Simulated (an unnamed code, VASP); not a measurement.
## AlN in two plane-wave programs

Wanted: the spread between two codes on one cell, functional and k mesh. The cell is taken from a series of runs on this material, whose earlier steps may have relaxed, scaled, displaced or heated it; both programs get it as it stands.

Main program and level: unnamed code; plane waves, with VASP 6.6.1 beside it; LDA.

### 1. Set-up

The structure is cubic, space group Fm-3m (No. 225). The conventional cell has a = 4.009 Å, b = 4.009 Å, c = 4.009 Å, α = 90.00°, β = 90.00°, γ = 90.00°. Nearest to Al lie 6 N at 2.00 Å. Nearest to N lie 6 Al at 2.00 Å. Farther neighbours and most contacts between anions are not listed.

### 2. VASP: relaxation of cell and atoms, LDA

The relaxed volume is the usual yardstick between codes: in a stiff, nearly cubic crystal its relative difference is about their pressure difference at one cell divided by the bulk modulus.

Lines of VASP's logs that name or quote its potential files are left out.

Input file INCAR:

```
SYSTEM = AlN
PREC = Accurate
ENCUT = 600
EDIFF = 1E-07
NELM = 120
ISMEAR = 0
SIGMA = 0.02
LREAL = .FALSE.
ALGO = Normal
GGA = CA
NBANDS = 10
LORBIT = 11
LWAVE = .FALSE.
LCHARG = .FALSE.
ISIF = 3
IBRION = 2
NSW = 80
EDIFFG = -0.005
LASPH = .TRUE.
GGA_COMPAT = .FALSE.
NELMIN = 4
EFERMI = MIDGAP
KPAR = 2
```

Input file POSCAR:

```
AlN
1.0
    0.0000000000      2.0045620000      2.0045620000
    2.0045620000      0.0000000000      2.0045620000
    2.0045620000      2.0045620000      0.0000000000
Al N
1 1
Direct
    0.5000000000      0.5000000000      0.5000000000
    0.0000000000      0.0000000000      0.0000000000
```

Input file KPOINTS:

```
Automatic mesh
0
Gamma
10 10 10
0 0 0
```

Potentials, in the order of the species: Al and N (LDA family, release 64).

Command:

```console
$ mpirun -np 2 vasp_std
```

Numbers of over 12 decimals in the logs are rounded to 6 here.

The program printed:

```text
[banner, memory and clock lines left out]
running    2 mpi-ranks, on    1 nodes
 distrk:  each k-point on    1 cores,    2 groups
 distr:  one band on    1 cores,    1 groups

 POSCAR found type information on POSCAR AlN
 POSCAR found :  2 types and       2 ions
 LDA part: xc-table for (Slater(with rela. corr.)+CA(PZ))
 , standard interpolation
 POSCAR, INCAR and KPOINTS ok, starting setup
 FFT: planning ... GRIDC
 FFT: planning ... GRID_SOFT
 FFT: planning ... GRID
 WAVECAR not read
 entering main loop
       N       E                     dE             d eps       ncg     rms          rms(c)
DAV:   1     0.870733266955E+01    0.87073E+01   -0.44952E+03   940   0.827E+02
DAV:   2    -0.175352295739E+02   -0.26243E+02   -0.24779E+02  1274   0.126E+02
DAV:   3    -0.181322074935E+02   -0.59698E+00   -0.59531E+00  1108   0.172E+01
DAV:   4    -0.181338158752E+02   -0.16084E-02   -0.16083E-02  1074   0.108E+00
DAV:   5    -0.181338229612E+02   -0.70860E-05   -0.70859E-05  1058   0.725E-02    0.778E+00
DAV:   6    -0.162895879791E+02    0.18442E+01   -0.83996E+00   972   0.164E+01    0.280E+00
DAV:   7    -0.162504763446E+02    0.39112E-01   -0.12800E-01  1076   0.281E+00    0.171E+00
DAV:   8    -0.162312798664E+02    0.19196E-01   -0.12952E-02   960   0.114E+00    0.237E-01
DAV:   9    -0.162311940003E+02    0.85866E-04   -0.48511E-04  1088   0.135E-01    0.144E-01
DAV:  10    -0.162311952322E+02   -0.12319E-05   -0.15579E-05  1020   0.330E-02    0.218E-02
DAV:  11    -0.162311949453E+02    0.28693E-06   -0.41746E-07  1120   0.553E-03    0.469E-03
DAV:  12    -0.162311949386E+02    0.66402E-08   -0.25263E-08   534   0.116E-03
   1 F= -.16231195E+02 E0= -.16231195E+02  d E =-.162312E+02
 curvature:   0.00 expect dE= 0.000E+00 dE for cont linesearch  0.000E+00
 trial: gam= 0.00000 g(F)=  0.119E-60 g(S)=  0.613E-03 ort = 0.000E+00 (trialstep = 0.100E+01)
 search vector abs. value=  0.613E-03
 bond charge predicted
       N       E                     dE             d eps       ncg     rms          rms(c)
DAV:   1    -0.162320795916E+02   -0.88465E-03   -0.23457E-02   962   0.130E+00    0.211E-01
DAV:   2    -0.162312163909E+02    0.86320E-03   -0.39750E-03   988   0.385E-01    0.491E-02
DAV:   3    -0.162311975119E+02    0.18879E-04   -0.84008E-05  1018   0.793E-02    0.177E-02
DAV:   4    -0.162311894685E+02    0.80435E-05   -0.33844E-06   990   0.125E-02    0.747E-03
DAV:   5    -0.162311885667E+02    0.90172E-06   -0.64518E-07   980   0.536E-03    0.365E-03
DAV:   6    -0.162311885616E+02    0.51744E-08   -0.39304E-09   498   0.527E-04
   2 F= -.16231189E+02 E0= -.16231189E+02  d E =0.637705E-05
 trial-energy change:    0.000006  1 .order    0.000007   -0.000613    0.000627
 step:   0.4947(harm=  0.4947)  dis= 0.00000  next Energy=   -16.231347 (dE=-0.152E-03)
 bond charge predicted
       N       E                     dE             d eps       ncg     rms          rms(c)
DAV:   1    -0.162315735754E+02   -0.38501E-03   -0.59886E-03   958   0.660E-01    0.106E-01
DAV:   2    -0.162313534221E+02    0.22015E-03   -0.10061E-03   982   0.194E-01    0.249E-02
DAV:   3    -0.162313486160E+02    0.48061E-05   -0.21780E-05  1018   0.403E-02    0.904E-03
DAV:   4    -0.162313466189E+02    0.19971E-05   -0.86461E-07   974   0.635E-03    0.384E-03
DAV:   5    -0.162313464059E+02    0.21303E-06   -0.16568E-07   888   0.273E-03    0.185E-03
DAV:   6    -0.162313464054E+02    0.54933E-09   -0.10023E-09   480   0.266E-04
   3 F= -.16231346E+02 E0= -.16231346E+02  d E =-.151467E-03
 curvature:  -0.25 expect dE=-0.133E-13 dE for cont linesearch -0.133E-13
 trial: gam= 0.00000 g(F)=  0.376E-60 g(S)=  0.540E-13 ort =-0.575E-08 (trialstep = 0.899E+00)
 search vector abs. value=  0.100E-09
 reached required accuracy - stopping structural energy minimisation
```

Hardware: 2 MPI ranks of Intel Xeon Platinum 8488C (Sapphire Rapids), shared host.

OUTCAR, selected parts (step 2):

```text
ion  position               nearest neighbor table
   1  0.500  0.500  0.500-   2 2.00   2 2.00   2 2.00   2 2.00   2 2.00   2 2.00
   2  0.000  0.000  0.000-   1 2.00   1 2.00   1 2.00   1 2.00   1 2.00   1 2.00

  LATTYP: Found a face centered cubic cell.
 ALAT       =     4.0091240000

 Subroutine GETGRP returns: Found 48 space group operations
 (whereof 48 operations were pure point group operations)

The static configuration has the point symmetry O_h .

 Found     47 irreducible k-points:

   k-points           NKPTS =     47   k-points in BZ     NKDIM =     47   number of bands    NBANDS=     10

   dimension x,y,z NGX =    24 NGY =   24 NGZ =   24
   dimension x,y,z NGXF=    48 NGYF=   48 NGZF=   48

   ENCUT  =  600.0 eV  44.10 Ry    6.64 a.u.   5.66  5.66  5.66*2*pi/ulx,y,z

   NELECT =       8.0000    total number of electrons

 k-points in reciprocal lattice and weights: Automatic mesh
   0.00000000  0.00000000  0.00000000       0.001
   0.10000000  0.00000000  0.00000000       0.008
   0.20000000  0.00000000  0.00000000       0.008
   0.30000000  0.00000000  0.00000000       0.008
   0.40000000  0.00000000  0.00000000       0.008
   0.50000000  0.00000000  0.00000000       0.004
   0.10000000  0.10000000  0.00000000       0.006
   0.20000000  0.10000000  0.00000000       0.024
   0.30000000  0.10000000  0.00000000       0.024
[...]
-0.30000000  0.40000000  0.20000000       0.024
  -0.30000000  0.50000000  0.20000000       0.012

 average (electrostatic) potential at core
       1 -67.0987       2 -56.5976

 E-fermi :  12.3391

 k-point     1 :       0.0000    0.0000    0.0000
  band No.  band energies     occupation
      1      -7.6107      2.00000
      2      10.0014      2.00000
      3      10.0014      2.00000
      4      10.0014      2.00000
      5      16.0972      0.00000
      6      22.0929      0.00000
      7      22.0929      0.00000
      8      22.0929      0.00000
      9      27.3774      0.00000
    ...

 k-point     2 :       0.1000    0.0000    0.0000
  band No.  band energies     occupation
      1      -7.3989      2.00000
      2       8.9946      2.00000
      3       9.8735      2.00000
      4       9.8735      2.00000
      5      16.6821      0.00000
      6      21.2109      0.00000
      7      22.4018      0.00000
      8      22.4018      0.00000
      9      26.2190      0.00000
    ...

 k-point     3 :       0.2000    0.0000    0.0000
  band No.  band energies     occupation
      1      -6.7816      2.00000
      2       6.8317      2.00000
      3       9.5635      2.00000
      4       9.5635      2.00000
      5      17.2106      0.00000
      6      20.8057      0.00000
      7      22.6107      0.00000
      8      22.6107      0.00000
      9      25.6169      0.00000
    ...

  Total       -0.0000009     -0.0000009     -0.0000009     -0.0000000     -0.0000000     -0.0000000
  in kB       -0.0000856     -0.0000856     -0.0000856     -0.0000000     -0.0000000     -0.0000000
  external PRESSURE =      -0.0000856 kB  Pullay stress =       0.0000000 kB

  energy-cutoff  :      600.00
  volume of cell :       16.16
      direct lattice vectors                 reciprocal lattice vectors
    -0.000000000  2.006764378  2.006764378    -0.249157303  0.249157303  0.249157303
     2.006764378 -0.000000000  2.006764378     0.249157303 -0.249157303  0.249157303
     2.006764378  2.006764378 -0.000000000     0.249157303  0.249157303 -0.249157303

 POSITION                                       TOTAL-FORCE (eV/Angst)
 -----------------------------------------------------------------------------------
      2.00676      2.00676      2.00676        -0.000000      0.000000     -0.000000
      0.00000      0.00000      0.00000         0.000000     -0.000000      0.000000
 -----------------------------------------------------------------------------------
    total drift:                                0.000000     -0.000000     -0.000000

  FREE ENERGIE OF THE ION-ELECTRON SYSTEM (eV)
  ---------------------------------------------------
  free  energy   TOTEN  =       -16.2313464054 eV

  energy  without entropy=      -16.2313464054  energy(sigma->0) =      -16.23134641

 reached required accuracy - stopping structural energy minimisation

 total charge
# of ion       s       p       d       tot
------------------------------------------
    1        0.327   0.428   0.000   0.754
    2        1.204   2.643   0.000   3.847
--------------------------------------------------
tot          1.530   3.071   0.000   4.601

[... 3 further parts left out ...]
```

### 3. The unnamed code: relaxation of cell and atoms, LDA

The unnamed code runs on its PAW soft_1 files.

The same cell, functional (in two slightly different forms), mesh and smearing now go to the unnamed code, which takes its cutoff from its data sets.

Input file input.yaml:

```yaml
crystal:
  lattice:
    - [0.0, 2.0045623634, 2.0045623634]
    - [2.0045623634, 0.0, 2.0045623634]
    - [2.0045623634, 2.0045623634, 0.0]
  atoms:
    - { symbol: Al, position: [0.5, 0.5, 0.5] }
    - { symbol: "N", position: [0.0, 0.0, 0.0] }
kpoints:
  mp_grid: { grid: [10, 10, 10] }
hamiltonian:
  xc: lda
  pseudopotentials: { kind: paw, paw: { folder: soft_1 }, xc_functional: pbe }
scf:
  occupations: { method: gaussian, width: 0.02 }
output:
  forces: true
  stress: true
  eigenvalues: true
  write_density: true
  write_potential: true
  elf: true
  volumetric_format: npy
relax:
  adjacent_minimum: "off"
  f_tol: 0.005
  max_steps: 80
  cell: { stress_tol: 0.05 }
```

Command:

```console
$ dft run input.yaml --threads 4 --pin off --max-ram 10240MiB --backend cpu --events-out ev --progress --plain --runs-dir out
```

The program printed:

```text
Engine: dft, aarch64-unknown-linux-gnu
Pseudopotentials: kind: paw
Pseudopotential: Al, paw, valence charge 3, recommended cutoff 420 eV (normal), soft_1/Al.paw
Pseudopotential: N, paw, valence charge 5, recommended cutoff 420 eV (normal), soft_1/N.paw
Functional definition: SPW92
  exchange = slater_x
  correlation = pw_c
Crystal: 2 atoms, lattice volume = 16.110 Å³
Basis set: ecut = 420 eV, 331 PW (Γ)
Bands: 8, of which v1, the nominal top of the filled ones, is band 4 counted from 1 (3 counted from 0)
Symmetry: 48 space group operations
Space group: Fm-3m (ITA 225), of the structure as read, at distance tolerance 2.5e-5 Å
k-points: 47 of 1000
Non-local potential: Al, projectors of the file, l = 0: 2, l = 1: 2, l = 2: 1
Non-local potential: N, projectors of the file, l = 0: 2, l = 1: 2, l = 2: 1
PAW form: soft (Blöchl's): semilocal exchange-correlation on the pseudo side does not see the compensation charge
PAW frozen core: Al, regenerated for the run's functional, and the local potential with it (the file was generated under x = pbe(κ = 0.804, μ = 0.219515), c = pbe(β = 0.066725))
PAW frozen core: N, regenerated for the run's functional, and the local potential with it (the file was generated under x = pbe(κ = 0.804, μ = 0.219515), c = pbe(β = 0.066725))
PAW one-centre angular grid: Al, 110 points (default); XC on 64 Gauss nodes
PAW one-centre angular grid: N, 110 points (default); XC on 64 Gauss nodes
Initial density: superposition of atomic densities (chi_scale 0.1, normalization cell, long waves kept (reshape's long-wave potential 0.00 eV rms))
Initial wavefunctions: pseudopotential atomic-orbital guess
Functional: x = slater, c = lda
SCF iter   1: F=—  HF=-890.757416 eV  |F-HF|=—  |Δ(HF+E_count)|=         —  Δρ=1.32e-1  dr2=3.08e0  ethr=3.10e-3  ⟨swp⟩=4.5  Hψ=2587  notcnv=0
preconditioner: auto → none  [insulator: Δε(μ)=6.724 eV  Ē_g=17.801 eV  σ=0.020 eV  W_gap=1.00  n_scr=0 (ndim 8)  ℏωp=26.2 eV  f_vac=0.000  D(μ)=0.00/eV (n_scr^D=0)  ε∞_Penn≈3.2]
SCF iter   2: F=—  HF=-889.785410 eV  |F-HF|=—  |Δ(HF+E_count)|=   9.72e-1  Δρ=6.29e-2  dr2=3.36e-1  ethr=3.10e-3  ⟨swp⟩=3.0  Hψ=1231  notcnv=0
SCF iter   3: F=—  HF=-889.677747 eV  |F-HF|=—  |Δ(HF+E_count)|=   1.08e-1  Δρ=2.01e-2  dr2=3.10e-2  ethr=3.10e-3  ⟨swp⟩=2.3  Hψ=784  notcnv=0
SCF iter   4: F=—  HF=-889.663267 eV  |F-HF|=—  |Δ(HF+E_count)|=   1.45e-2  Δρ=6.44e-4  dr2=2.72e-5  ethr=3.88e-4  ⟨swp⟩=2.0  Hψ=573  notcnv=0
SCF iter   5: F=—  HF=-889.663267 eV  |F-HF|=—  |Δ(HF+E_count)|=   1.34e-7  Δρ=1.16e-4  dr2=8.19e-7  ethr=3.39e-7  ⟨swp⟩=2.0  Hψ=561  notcnv=0
SCF iter   6: F=-889.663267 eV  HF=-889.663267 eV  |F-HF|=3.49e-10  |Δ(HF+E_count)|=   2.39e-7  Δρ=5.45e-6  dr2=1.83e-9  ethr=1.25e-9  ⟨swp⟩=8.1  Hψ=2435  notcnv=0
SCF 1 converged in 6 iterations: F = -889.663267 eV  dr2 = 1.83e-9
  greatest PAW one-centre occupation: 0.780 electrons in one spin orbital (limit 2), on the N atom at site 1 (counted from 0), in its partial waves of l = 0
relax step   1: F+E_penalty+E_count = -889.66326680 eV  Δ(F+E_penalty+E_count) = +0.000e0 eV  max|allowed force component| = 5.670e-31 eV/Å  Δτ_max = 0.0000 Å  P = +0.224 GPa  Ω = 16.110 Å³  (6 SCF iters, dr2 threshold 1.00e-7 eV, accepted)
[...]
relax step   2: F+E_penalty+E_count = -889.66325743 eV  Δ(F+E_penalty+E_count) = +9.363e-6 eV  max|allowed force component| = 2.136e-31 eV/Å  Δτ_max = 0.0000 Å  P = +0.120 GPa  Ω = 16.116 Å³  energy of the carried Pulay correction = -1.562e-5 eV  (2 SCF iters, dr2 threshold 1.26e-7 eV, accepted)
[...]
relax step   3: F+E_penalty+E_count = -889.66324219 eV  Δ(F+E_penalty+E_count) = +1.524e-5 eV  max|allowed force component| = 1.972e-31 eV/Å  Δτ_max = 0.0000 Å  P = +0.005 GPa  Ω = 16.122 Å³  energy of the carried Pulay correction = -3.354e-5 eV  (3 SCF iters, dr2 threshold 3.58e-8 eV, accepted)
[...]
relax step   4: F+E_penalty+E_count = -889.66324219 eV  Δ(F+E_penalty+E_count) = -1.093e-9 eV  max|allowed force component| = 3.287e-31 eV/Å  Δτ_max = 0.0000 Å  P = +0.007 GPa  Ω = 16.122 Å³  stress off target by 7.46e-3 GPa  SCF on the basis re-selected at this cell (its energy is not comparable with the rows above)  (4 SCF iters)
basis re-selected at this cell: Δ(F+E_penalty+E_count) = -1.093e-9 eV, ΔP = +0.002 GPa vs the last step (what re-selecting the basis moved, of the pressure what is left beyond the Pulay correction that the steps carried, after the strain that the cell walked since its last selection, with what the two solves' SCF thresholds leave and, on support functions, any second-order correction that the steps lacked; it is no m [...]
SCF converged after 4 iterations
Free energy (F): -889.663242 eV
Harris-Foulkes:  -889.663242 eV  (|F-HF|=1.14e-13)
Internal energy: -889.663242 eV  (E = F + TS)
E sigma→0 (E₀):  -889.663242 eV
Fermi energy:    13.638497 eV
--- Per-component energies (eV) ---
  E_band       = 38.926112
  E_kinetic    = 160.919586
  E_local      = -153.867614  (includes V_loc(G=0)·N_el)
  E_nonlocal   = 45.473155
  E_hartree    = 60.396578
  E_xc         = -99.780652
  E_vxc        = -109.065210  (∫ρ·V_xc dr)
  E_paw        = -564.370646  (= ΣΔE_a)
  E_vpaw       = -25.327743  (= ΣTr[D̂ρ^β])
  E_aug_tail   = 0.000784  (compensation charges beyond the density's cutoff)
  E_ewald      = -338.570195
  E_core_change = 0.135761  (= ΣΔE_core)
  E_smearing   = -0.000000  (= −TS)
  E_closure    = -0.000000  (closes the sum)
  Σ components = -889.663242   (vs F -889.663242, Δ=0.00e0)
--- Forces (eV/Å), atoms counted from 1 ---
  atom   1  Al     0.00000000    -0.00000000    -0.00000000
  atom   2  N     -0.00000000     0.00000000     0.00000000
  max |Σ_I F_I| component: 1.31e-31 eV/Å
--- Stress (GPa, compression-positive) ---
        0.007462      -0.000000      -0.000000
       -0.000000       0.007462       0.000000
       -0.000000      -0.000000       0.007462
  P = ⅓ Tr σ = 0.0075 GPa (0.075 kbar)
--- Band table (eV; the first three rows and the last of 47) ---
  k-point 0: bands = ["-6.3357", "11.2828", "11.2828", "11.2828", "17.3956", "23.3283", "23.3283", "23.3283"]
  k-point 1: bands = ["-6.1239", "10.2758", "11.1540", "11.1540", "17.9810", "22.4715", "23.6413", "23.6413"]
  k-point 2: bands = ["-5.5066", "8.1112", "10.8416", "10.8416", "18.5088", "22.0923", "23.8832", "23.8832"]
  k-point 46: bands = ["-1.7108", "4.8319", "6.1244", "7.3710", "18.9826", "20.5407", "23.3237", "24.2693"]
--- Relaxed structure (3 steps of the walk, 3 accepted, 1 SCFs on fresh bases) ---
  F+E_penalty+E_count = -889.66324219 eV   max|allowed force component| = 3.287e-31 eV/Å   (the final SCF, on the basis selected at the relaxed cell)
  cell:  # Å, volume = 16.1223 Å³
    - [0, 2.005084, 2.005084]
    - [2.005084, 0, 2.005084]
    - [2.005084, 2.005084, 0]
  atoms:
    - { symbol: Al, position: [0.5, 0.5, 0.5] }
    - { symbol: N, position: [0, 0, 0] }
```

Wall time 0.95 s (4 threads of Arm Neoverse V1, shared host); peak memory 0.26 GiB.

### 4. Differences

Known differences besides the potentials themselves: the two LDA forms differ slightly; the cutoff is 420 eV in the unnamed code and 600 eV in VASP; VASP's log shows a relativistic correction to its local exchange, the unnamed code's none; the unnamed code adds a Pulay correction to the stress that steers its cell, VASP none. Total energies have different zeros and are not compared.

Compared:

```
                                         quantity  unnamed  VASP  difference
                                      volume (Å³)   16.12  16.16     -0.25 %
edge a after relaxation, in the typed setting (Å)   2.836  2.838     -0.08 %
```

[end of part 1 of 2]

[Lines on the potential files, build, host, timing and source positions are cut from VASP's logs without a mark.]

[Logs are printed without paths, hosts, clocks, repeated set-up lines and the standing remarks that a program may print on its own settings, such as how far it seeks lower states.]

[Hosts, paths, dates, database ids (printed as entryN), source tags and the programs' standing remarks are cut or masked in the printed files.]

[VASP runs that did not converge can be left out without a line of their own.]
